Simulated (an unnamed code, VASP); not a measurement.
This is a calculation of Hg3Pt for VASP 6.6.1.

INCAR

```
PREC     = Accurate       # precision mode
ENCUT    = 520            # plane-wave cutoff, eV
EDIFF    = 1E-7           # SCF threshold, eV
ISMEAR   = -1             # smearing method
SIGMA    = 0.05           # smearing width, eV
LREAL    = F              # projectors in reciprocal space
LASPH    = T              # aspherical terms in the spheres
NELM     = 100            # most SCF steps
ALGO     = Normal         # electronic algorithm
ISIF     = 2              # what is computed and relaxed
LWAVE    = F              # write WAVECAR
LCHARG   = F              # write CHGCAR
GGA      = PE             # functional
NBANDS   = 31             # bands
```

The input KPOINTS:

```
Automatic mesh
0
Gamma
  9 9 9
```

The input POSCAR:

```
Hg3Pt
1.0
   -2.1434127419      2.1434127419      4.7233890275
    2.1434127419     -2.1434127419      4.7233890275
    2.1434127419      2.1434127419     -4.7233890275
Hg Pt
3 1
Direct
    0.5000000000      0.5000000000      0.0000000000
    0.2500000000      0.7500000000      0.5000000000
    0.7500000000      0.2500000000      0.5000000000
    0.0000000000      0.0000000000      0.0000000000
```

Potentials or basis: VASP PAW PBE potentials, release 64 (Hg, Pt).

Command:

```sh
$ cat potpaw_PBE.64/Hg/POTCAR potpaw_PBE.64/Pt/POTCAR > POTCAR
$ mpirun -np 1 vasp_std > vasp.out
```

Problem. Translate it to the unnamed code. Potentials there: unnamed-code PAW.

Solution. As run (the cutoff follows the program's own potentials):

The input input.yaml:

```yaml
crystal:
  lattice:
    - [-2.1434127419, 2.1434127419, 4.7233890275]
    - [2.1434127419, -2.1434127419, 4.7233890275]
    - [2.1434127419, 2.1434127419, -4.7233890275]
  atoms:
    - { symbol: Hg, position: [0.5, 0.5, 0.0] }
    - { symbol: Hg, position: [0.25, 0.75, 0.5] }
    - { symbol: Hg, position: [0.75, 0.25, 0.5] }
    - { symbol: Pt, position: [0.0, 0.0, 0.0] }
hamiltonian:
  xc: pbe
  pseudopotentials: { kind: paw }
kpoints:
  mp_grid: { grid: [9, 9, 9] }
scf:
  occupations: { method: fermi_dirac, width: 0.05 }
output:
  forces: true
  stress: true
  eigenvalues: true
```

Potentials or basis: unnamed-code PAW.

Launch:

```bash
$ dft run input.yaml --threads 2 --pin off --max-ram 5120MiB --backend cpu --events-out ev --progress --plain --runs-dir out
```

Both were run:

|  | VASP | unnamed code | unnamed code less VASP |
| --- | --- | --- | --- |
| gap on the k mesh at the Fermi level (eV) | none | none | - |
| pressure (GPa) | -4.3 | -4.8 | -0.41 |
| largest component of the traceless stress (GPa) | 0.00 | 0.07 | +0.062 |

A gap of «none» marks a metal or a gap that the smearing closes. The two sets of potentials don't hold the same shells in valence.

Spin-orbit coupling is left out, which matters for the levels of Hg, Pt.

Time and hardware:

- unnamed code: 16 s of wall time on 2 threads of an Intel Xeon at 2.5 GHz (Skylake/Cascade Lake), started by `dft run input.yaml --threads 2 --pin off --max-ram 5120MiB --backend cpu --events-out ev --progress --plain --runs-dir out`.

Each time is that of a single run on a shared host, so it is rough. A time includes anything else that the run computed. The unnamed code was a development build. These times show the scale of the cost.
